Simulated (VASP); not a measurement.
# TbTl (Pm-3m) in VASP: further runs, part 2 of 7

VASP 6.6.1. The steps go on from the part before.

**17. Equation of state, PBE, collinear spin, ferromagnetic start, 25.78 Å³/atom**

The input, INCAR:

```
ADDGRID = F
ALGO = Normal
EDIFF = 1E-6
ENCUT = 650
GGA = PE
ISIF = 2
ISMEAR = 0
ISPIN = 2
LASPH = T
LCHARG = F
LMAXMIX = 6
LORBIT = 11
LREAL = F
LWAVE = F
MAGMOM = 0 6
NELM = 100
PREC = Accurate
SIGMA = 0.2
```

The input, KPOINTS:

```
k-points
0
Gamma
  2 2 2
```

The input, POSCAR:

```
TbTl
1.0
    3.7220176052      0.0000000000      0.0000000000
    0.0000000000      3.7220176052      0.0000000000
    0.0000000000      0.0000000000      3.7220176052
Tl Tb
1 1
Direct
    0.5000000000      0.5000000000      0.5000000000
    0.0000000000      0.0000000000      0.0000000000
```

Started as:

```bash
cat potpaw_PBE.64/Tl_d/POTCAR potpaw_PBE.64/Tb/POTCAR > POTCAR
mpirun -np 1 vasp_std > vasp.out
```

Wall time 26 s (1 thread of Intel Xeon 6975P-C (Granite Rapids), shared host); peak memory 0.22 GiB.

These settings aren't checked as converged: the numbers below hold their error.

What came out:

| Item | Value |
| --- | --- |
| Free energy | -13.2166 eV |
| Pressure | 5.4 GPa |
| Band gap on the k mesh | none (metal or under the smearing width) |
| Net moment | 6.79 μB per cell |
| Site moments | Tl +0.01; Tb +6.03 μB |
| Valence electrons inside the program's atomic spheres | Tl 11.40; Tb 16.29 |

Caveat: the k mesh is coarse (spacing up to 0.84 Å⁻¹), so the values aren't converged; the magnetic or orbital state may not be the lowest; without U or exact exchange the f levels are misplaced, which can shift volumes.

**18. Equation of state, PBE, collinear spin, ferromagnetic start, 27.38 Å³/atom**

INCAR is that of step 17.

KPOINTS is that of step 17.

The input, POSCAR:

```
TbTl
1.0
    3.7972301440      0.0000000000      0.0000000000
    0.0000000000      3.7972301440      0.0000000000
    0.0000000000      0.0000000000      3.7972301440
Tl Tb
1 1
Direct
    0.5000000000      0.5000000000      0.5000000000
    0.0000000000      0.0000000000      0.0000000000
```

Potentials or basis: VASP PAW PBE potentials, release 64 (Tl_d, Tb).

Started as:

```bash
cat potpaw_PBE.64/Tl_d/POTCAR potpaw_PBE.64/Tb/POTCAR > POTCAR
mpirun -np 1 vasp_std > vasp.out
```

It took 33 s on 1 thread of Intel Xeon 6975P-C (Granite Rapids), shared host; peak memory 0.22 GiB.

These settings aren't checked as converged: the numbers below hold their error.

Results:

- Free energy: -13.2882 eV
- Pressure: 1.8 GPa
- Band gap on the k mesh: none (metal or under the smearing width)
- Net moment: 6.68 μB per cell
- Site moments: Tl -0.00; Tb +5.96 μB
- Valence electrons inside the program's atomic spheres: Tl 11.35; Tb 16.27

Caveat: the k mesh is coarse (spacing up to 0.83 Å⁻¹), so the values aren't converged; the magnetic or orbital state may not be the lowest; without U or exact exchange the f levels are misplaced, which can shift volumes.

**19. Equation of state, PBE, collinear spin, ferromagnetic start, 25.78 Å³/atom**

INCAR, as its differences from that of step 18:

```diff
@@ -3,3 +3,3 @@
 EDIFF = 1E-6
-ENCUT = 650
+ENCUT = 340
 GGA = PE
```

The input, KPOINTS:

```
k-points
0
Gamma
  3 3 3
```

The input, POSCAR:

```
TbTl
1.0
    3.7220176052      0.0000000000      0.0000000000
    0.0000000000      3.7220176052      0.0000000000
    0.0000000000      0.0000000000      3.7220176052
Tl Tb
1 1
Direct
    0.5000000000      0.5000000000      0.5000000000
    0.0000000000      0.0000000000      0.0000000000
```

Started as:

```bash
cat potpaw_PBE.64/Tl_d/POTCAR potpaw_PBE.64/Tb/POTCAR > POTCAR
mpirun -np 1 vasp_std > vasp.out
```

It took 23 s on 1 thread of Intel Xeon 6975P-C (Granite Rapids), shared host; peak memory 0.15 GiB.

The run converged, but some of its settings lie outside the range that counts as converged, so its numbers aren't taken as properties of the crystal.

What came out:

```
Free energy                                           : -12.6548 eV
Band gap on the k mesh                                : none (metal or under the smearing width)
Net moment                                            : 5.91 μB per cell
Site moments                                          : Tl -0.06; Tb +5.72 μB
Valence electrons inside the program's atomic spheres : Tl 11.40; Tb 16.31
```

Caveat: the k mesh is coarse (spacing up to 0.56 Å⁻¹), so the values aren't converged; the cutoff is under 1.25 times the usual one of these potentials, so pressure, stress and relaxed cells hold a basis-set (Pulay) error; the magnetic or orbital state may not be the lowest; without U or exact exchange the f levels are misplaced, which can shift volumes.

**20. Equation of state, PBE, collinear spin, ferromagnetic start, 27.38 Å³/atom**

INCAR is that of step 19.

KPOINTS is that of step 19.

The input, POSCAR:

```
TbTl
1.0
    3.7972301440      0.0000000000      0.0000000000
    0.0000000000      3.7972301440      0.0000000000
    0.0000000000      0.0000000000      3.7972301440
Tl Tb
1 1
Direct
    0.5000000000      0.5000000000      0.5000000000
    0.0000000000      0.0000000000      0.0000000000
```

Started as:

```bash
cat potpaw_PBE.64/Tl_d/POTCAR potpaw_PBE.64/Tb/POTCAR > POTCAR
mpirun -np 1 vasp_std > vasp.out
```

Wall time 16 s (1 thread of Intel Xeon 6975P-C (Granite Rapids), shared host); peak memory 0.15 GiB.

These settings aren't checked as converged: the numbers below hold their error.

What came out:

- Free energy: -12.7277 eV
- Band gap on the k mesh: none (metal or under the smearing width)
- Net moment: 5.82 μB per cell
- Site moments: Tl -0.05; Tb +5.66 μB
- Valence electrons inside the program's atomic spheres: Tl 11.36; Tb 16.28

Caveat: the k mesh is coarse (spacing up to 0.55 Å⁻¹), so the values aren't converged; the cutoff is under 1.25 times the usual one of these potentials, so pressure, stress and relaxed cells hold a basis-set (Pulay) error; the magnetic or orbital state may not be the lowest; without U or exact exchange the f levels are misplaced, which can shift volumes.

**21. Equation of state, PBE, collinear spin, ferromagnetic start, 25.78 Å³/atom**

INCAR, as its differences from that of step 20:

```diff
@@ -3,3 +3,3 @@
 EDIFF = 1E-6
-ENCUT = 340
+ENCUT = 400
 GGA = PE
```

KPOINTS is that of step 20.

The input, POSCAR:

```
TbTl
1.0
    3.7220176052      0.0000000000      0.0000000000
    0.0000000000      3.7220176052      0.0000000000
    0.0000000000      0.0000000000      3.7220176052
Tl Tb
1 1
Direct
    0.5000000000      0.5000000000      0.5000000000
    0.0000000000      0.0000000000      0.0000000000
```

Potentials or basis: VASP PAW PBE potentials, release 64 (Tl_d, Tb).

Started as:

```bash
cat potpaw_PBE.64/Tl_d/POTCAR potpaw_PBE.64/Tb/POTCAR > POTCAR
mpirun -np 1 vasp_std > vasp.out
```

It took 26 s on 1 thread of Intel Xeon 6975P-C (Granite Rapids), shared host; peak memory 0.16 GiB.

These settings aren't checked as converged: the numbers below hold their error.

What came out:

```
Free energy                                           : -12.6863 eV
Pressure                                              : 4.8 GPa
Band gap on the k mesh                                : none (metal or under the smearing width)
Net moment                                            : 5.94 μB per cell
Site moments                                          : Tl -0.06; Tb +5.73 μB
Valence electrons inside the program's atomic spheres : Tl 11.40; Tb 16.31
```

Caveat: the k mesh is coarse (spacing up to 0.56 Å⁻¹), so the values aren't converged; the cutoff is under 1.25 times the usual one of these potentials, so pressure, stress and relaxed cells hold a basis-set (Pulay) error; the magnetic or orbital state may not be the lowest; without U or exact exchange the f levels are misplaced, which can shift volumes.

**22. Equation of state, PBE, collinear spin, ferromagnetic start, 27.38 Å³/atom**

INCAR is that of step 21.

KPOINTS is that of step 21.

The input, POSCAR:

```
TbTl
1.0
    3.7972301440      0.0000000000      0.0000000000
    0.0000000000      3.7972301440      0.0000000000
    0.0000000000      0.0000000000      3.7972301440
Tl Tb
1 1
Direct
    0.5000000000      0.5000000000      0.5000000000
    0.0000000000      0.0000000000      0.0000000000
```

Started as:

```bash
cat potpaw_PBE.64/Tl_d/POTCAR potpaw_PBE.64/Tb/POTCAR > POTCAR
mpirun -np 1 vasp_std > vasp.out
```

Wall time 20 s (1 thread of Intel Xeon 6975P-C (Granite Rapids), shared host); peak memory 0.18 GiB.

These settings aren't checked as converged: the numbers below hold their error.

What came out:

- Free energy: -12.7575 eV
- Pressure: 1.6 GPa
- Band gap on the k mesh: none (metal or under the smearing width)
- Net moment: 5.85 μB per cell
- Site moments: Tl -0.04; Tb +5.67 μB
- Valence electrons inside the program's atomic spheres: Tl 11.36; Tb 16.29

Caveat: the k mesh is coarse (spacing up to 0.55 Å⁻¹), so the values aren't converged; the cutoff is under 1.25 times the usual one of these potentials, so pressure, stress and relaxed cells hold a basis-set (Pulay) error; the magnetic or orbital state may not be the lowest; without U or exact exchange the f levels are misplaced, which can shift volumes.

**23. Equation of state, PBE, collinear spin, ferromagnetic start, 25.78 Å³/atom**

INCAR, as its differences from that of step 22:

```diff
@@ -3,3 +3,3 @@
 EDIFF = 1E-6
-ENCUT = 400
+ENCUT = 460
 GGA = PE
```

KPOINTS is that of step 22.

The input, POSCAR:

```
TbTl
1.0
    3.7220176052      0.0000000000      0.0000000000
    0.0000000000      3.7220176052      0.0000000000
    0.0000000000      0.0000000000      3.7220176052
Tl Tb
1 1
Direct
    0.5000000000      0.5000000000      0.5000000000
    0.0000000000      0.0000000000      0.0000000000
```

Started as:

```bash
cat potpaw_PBE.64/Tl_d/POTCAR potpaw_PBE.64/Tb/POTCAR > POTCAR
mpirun -np 1 vasp_std > vasp.out
```

Run time: 33 s. Hardware: 1 thread of Intel Xeon 6975P-C (Granite Rapids), shared host; peak memory 0.18 GiB.

These settings aren't checked as converged: the numbers below hold their error.

Results:

```
Free energy                                           : -12.7000 eV
Pressure                                              : 5.1 GPa
Band gap on the k mesh                                : none (metal or under the smearing width)
Net moment                                            : 5.93 μB per cell
Site moments                                          : Tl -0.06; Tb +5.73 μB
Valence electrons inside the program's atomic spheres : Tl 11.40; Tb 16.32
```

Caveat: the k mesh is coarse (spacing up to 0.56 Å⁻¹), so the values aren't converged; the magnetic or orbital state may not be the lowest; without U or exact exchange the f levels are misplaced, which can shift volumes.

**24. Equation of state, PBE, collinear spin, ferromagnetic start, 27.38 Å³/atom**

INCAR is that of step 23.

KPOINTS is that of step 23.

The input, POSCAR:

```
TbTl
1.0
    3.7972301440      0.0000000000      0.0000000000
    0.0000000000      3.7972301440      0.0000000000
    0.0000000000      0.0000000000      3.7972301440
Tl Tb
1 1
Direct
    0.5000000000      0.5000000000      0.5000000000
    0.0000000000      0.0000000000      0.0000000000
```

Potentials or basis: VASP PAW PBE potentials, release 64 (Tl_d, Tb).

Started as:

```bash
cat potpaw_PBE.64/Tl_d/POTCAR potpaw_PBE.64/Tb/POTCAR > POTCAR
mpirun -np 1 vasp_std > vasp.out
```

Run time: 26 s. Hardware: 1 thread of Intel Xeon 6975P-C (Granite Rapids), shared host; peak memory 0.18 GiB.

The run converged, but some of its settings lie outside the range that counts as converged, so its numbers aren't taken as properties of the crystal.

Results:

- Free energy: -12.7704 eV
- Pressure: 1.8 GPa
- Band gap on the k mesh: none (metal or under the smearing width)
- Net moment: 5.85 μB per cell
- Site moments: Tl -0.04; Tb +5.67 μB
- Valence electrons inside the program's atomic spheres: Tl 11.36; Tb 16.29

Caveat: the k mesh is coarse (spacing up to 0.55 Å⁻¹), so the values aren't converged; the magnetic or orbital state may not be the lowest; without U or exact exchange the f levels are misplaced, which can shift volumes.

**25. Equation of state, PBE, collinear spin, ferromagnetic start, 25.78 Å³/atom**

INCAR, as its differences from that of step 24:

```diff
@@ -3,3 +3,3 @@
 EDIFF = 1E-6
-ENCUT = 460
+ENCUT = 520
 GGA = PE
```

KPOINTS is that of step 24.

The input, POSCAR:

```
TbTl
1.0
    3.7220176052      0.0000000000      0.0000000000
    0.0000000000      3.7220176052      0.0000000000
    0.0000000000      0.0000000000      3.7220176052
Tl Tb
1 1
Direct
    0.5000000000      0.5000000000      0.5000000000
    0.0000000000      0.0000000000      0.0000000000
```

Started as:

```bash
cat potpaw_PBE.64/Tl_d/POTCAR potpaw_PBE.64/Tb/POTCAR > POTCAR
mpirun -np 1 vasp_std > vasp.out
```

It took 33 s on 1 thread of Intel Xeon 6975P-C (Granite Rapids), shared host; peak memory 0.18 GiB.

These settings aren't checked as converged: the numbers below hold their error.

What came out:

| Property | Result |
| --- | --- |
| Free energy | -12.7021 eV |
| Pressure | 5.3 GPa |
| Band gap on the k mesh | none (metal or under the smearing width) |
| Net moment | 5.93 μB per cell |
| Site moments | Tl -0.06; Tb +5.73 μB |
| Valence electrons inside the program's atomic spheres | Tl 11.40; Tb 16.32 |

Caveat: the k mesh is coarse (spacing up to 0.56 Å⁻¹), so the values aren't converged; the magnetic or orbital state may not be the lowest; without U or exact exchange the f levels are misplaced, which can shift volumes.

**26. Equation of state, PBE, collinear spin, ferromagnetic start, 27.38 Å³/atom**

INCAR is that of step 25.

KPOINTS is that of step 25.

The input, POSCAR:

```
TbTl
1.0
    3.7972301440      0.0000000000      0.0000000000
    0.0000000000      3.7972301440      0.0000000000
    0.0000000000      0.0000000000      3.7972301440
Tl Tb
1 1
Direct
    0.5000000000      0.5000000000      0.5000000000
    0.0000000000      0.0000000000      0.0000000000
```

Started as:

```bash
cat potpaw_PBE.64/Tl_d/POTCAR potpaw_PBE.64/Tb/POTCAR > POTCAR
mpirun -np 1 vasp_std > vasp.out
```

It took 22 s on 1 thread of Intel Xeon 6975P-C (Granite Rapids), shared host; peak memory 0.18 GiB.

These settings aren't checked as converged: the numbers below hold their error.

Results:

| Property | Result |
| --- | --- |
| Free energy | -12.7730 eV |
| Pressure | 2.0 GPa |
| Band gap on the k mesh | none (metal or under the smearing width) |
| Net moment | 5.85 μB per cell |
| Site moments | Tl -0.04; Tb +5.67 μB |
| Valence electrons inside the program's atomic spheres | Tl 11.36; Tb 16.29 |

Caveat: the k mesh is coarse (spacing up to 0.55 Å⁻¹), so the values aren't converged; the magnetic or orbital state may not be the lowest; without U or exact exchange the f levels are misplaced, which can shift volumes.

**27. Equation of state, PBE, collinear spin, ferromagnetic start, 25.78 Å³/atom**

INCAR, as its differences from that of step 26:

```diff
@@ -3,3 +3,3 @@
 EDIFF = 1E-6
-ENCUT = 520
+ENCUT = 650
 GGA = PE
```

KPOINTS is that of step 26.

The input, POSCAR:

```
TbTl
1.0
    3.7220176052      0.0000000000      0.0000000000
    0.0000000000      3.7220176052      0.0000000000
    0.0000000000      0.0000000000      3.7220176052
Tl Tb
1 1
Direct
    0.5000000000      0.5000000000      0.5000000000
    0.0000000000      0.0000000000      0.0000000000
```

Potentials or basis: VASP PAW PBE potentials, release 64 (Tl_d, Tb).

Started as:

```bash
cat potpaw_PBE.64/Tl_d/POTCAR potpaw_PBE.64/Tb/POTCAR > POTCAR
mpirun -np 1 vasp_std > vasp.out
```

It took 41 s on 1 thread of Intel Xeon 6975P-C (Granite Rapids), shared host; peak memory 0.21 GiB.

The run converged, but some of its settings lie outside the range that counts as converged, so its numbers aren't taken as properties of the crystal.

What came out:

```yaml
Free_energy: -12.7051 eV
Pressure: 5.3 GPa
Band_gap_on_the_k_mesh: none (metal or under the smearing width)
Net_moment: 5.93 μB per cell
Site_moments: Tl -0.06; Tb +5.73 μB
Valence_electrons_inside_the_program's_atomic_spheres: Tl 11.40; Tb 16.32
```

Caveat: the k mesh is coarse (spacing up to 0.56 Å⁻¹), so the values aren't converged; the magnetic or orbital state may not be the lowest; without U or exact exchange the f levels are misplaced, which can shift volumes.

**28. Equation of state, PBE, collinear spin, ferromagnetic start, 27.38 Å³/atom**

INCAR is that of step 27.

KPOINTS is that of step 27.

The input, POSCAR:

```
TbTl
1.0
    3.7972301440      0.0000000000      0.0000000000
    0.0000000000      3.7972301440      0.0000000000
    0.0000000000      0.0000000000      3.7972301440
Tl Tb
1 1
Direct
    0.5000000000      0.5000000000      0.5000000000
    0.0000000000      0.0000000000      0.0000000000
```

Started as:

```bash
cat potpaw_PBE.64/Tl_d/POTCAR potpaw_PBE.64/Tb/POTCAR > POTCAR
mpirun -np 1 vasp_std > vasp.out
```

Wall time 29 s (1 thread of Intel Xeon 6975P-C (Granite Rapids), shared host); peak memory 0.22 GiB.

These settings aren't checked as converged: the numbers below hold their error.

Results:

- Free energy: -12.7761 eV
- Pressure: 2.0 GPa
- Band gap on the k mesh: none (metal or under the smearing width)
- Net moment: 5.85 μB per cell
- Site moments: Tl -0.04; Tb +5.67 μB
- Valence electrons inside the program's atomic spheres: Tl 11.36; Tb 16.29

Caveat: the k mesh is coarse (spacing up to 0.55 Å⁻¹), so the values aren't converged; the magnetic or orbital state may not be the lowest; without U or exact exchange the f levels are misplaced, which can shift volumes.

**29. Equation of state, PBE, collinear spin, ferromagnetic start, 25.78 Å³/atom**

INCAR, as its differences from that of step 28:

```diff
@@ -3,3 +3,3 @@
 EDIFF = 1E-6
-ENCUT = 650
+ENCUT = 280
 GGA = PE
```

The input, KPOINTS:

```
k-points
0
Gamma
  5 5 5
```

The input, POSCAR:

```
TbTl
1.0
    3.7220176052      0.0000000000      0.0000000000
    0.0000000000      3.7220176052      0.0000000000
    0.0000000000      0.0000000000      3.7220176052
Tl Tb
1 1
Direct
    0.5000000000      0.5000000000      0.5000000000
    0.0000000000      0.0000000000      0.0000000000
```

Started as:

```bash
cat potpaw_PBE.64/Tl_d/POTCAR potpaw_PBE.64/Tb/POTCAR > POTCAR
mpirun -np 1 vasp_std > vasp.out
```

Run time: 13 s. Hardware: 1 thread of Intel Xeon 6975P-C (Granite Rapids), shared host; peak memory 0.14 GiB.

The run converged, but a check on its numbers failed (symmetry, net force, bounds or a known fault of this set-up), so they aren't taken as properties of the crystal.

Caveat: the cutoff lies under the usual one of these potentials, so the numbers hold a large basis-set error; the magnetic or orbital state may not be the lowest; without U or exact exchange the f levels are misplaced, which can shift volumes.

**30. Equation of state, PBE, collinear spin, ferromagnetic start, 27.38 Å³/atom**

INCAR is that of step 29.

KPOINTS is that of step 29.

The input, POSCAR:

```
TbTl
1.0
    3.7972301440      0.0000000000      0.0000000000
    0.0000000000      3.7972301440      0.0000000000
    0.0000000000      0.0000000000      3.7972301440
Tl Tb
1 1
Direct
    0.5000000000      0.5000000000      0.5000000000
    0.0000000000      0.0000000000      0.0000000000
```

Potentials or basis: VASP PAW PBE potentials, release 64 (Tl_d, Tb).

Started as:

```bash
cat potpaw_PBE.64/Tl_d/POTCAR potpaw_PBE.64/Tb/POTCAR > POTCAR
mpirun -np 1 vasp_std > vasp.out
```

Run time: 13 s. Hardware: 1 thread of Intel Xeon 6975P-C (Granite Rapids), shared host; peak memory 0.16 GiB.

The run converged, but a check on its numbers failed (symmetry, net force, bounds or a known fault of this set-up), so they aren't taken as properties of the crystal.

Caveat: the cutoff lies under the usual one of these potentials, so the numbers hold a large basis-set error; the magnetic or orbital state may not be the lowest; without U or exact exchange the f levels are misplaced, which can shift volumes.

**31. Equation of state, PBE, collinear spin, ferromagnetic start, 25.78 Å³/atom**

INCAR, as its differences from that of step 30:

```diff
@@ -3,3 +3,3 @@
 EDIFF = 1E-6
-ENCUT = 280
+ENCUT = 340
 GGA = PE
```

KPOINTS is that of step 30.

The input, POSCAR:

```
TbTl
1.0
    3.7220176052      0.0000000000      0.0000000000
    0.0000000000      3.7220176052      0.0000000000
    0.0000000000      0.0000000000      3.7220176052
Tl Tb
1 1
Direct
    0.5000000000      0.5000000000      0.5000000000
    0.0000000000      0.0000000000      0.0000000000
```

Started as:

```bash
cat potpaw_PBE.64/Tl_d/POTCAR potpaw_PBE.64/Tb/POTCAR > POTCAR
mpirun -np 1 vasp_std > vasp.out
```

It took 21 s on 1 thread of Intel Xeon 6975P-C (Granite Rapids), shared host; peak memory 0.15 GiB.

These settings aren't checked as converged: the numbers below hold their error.

Results:

```yaml
Free_energy: -12.4574 eV
Band_gap_on_the_k_mesh: none (metal or under the smearing width)
Net_moment: 6.11 μB per cell
Site_moments: Tl +0.01; Tb +5.74 μB
Valence_electrons_inside_the_program's_atomic_spheres: Tl 11.40; Tb 16.32
```

Caveat: the cutoff is under 1.25 times the usual one of these potentials, so pressure, stress and relaxed cells hold a basis-set (Pulay) error; the magnetic or orbital state may not be the lowest; without U or exact exchange the f levels are misplaced, which can shift volumes.

(Part 2 of 7 ends here.)
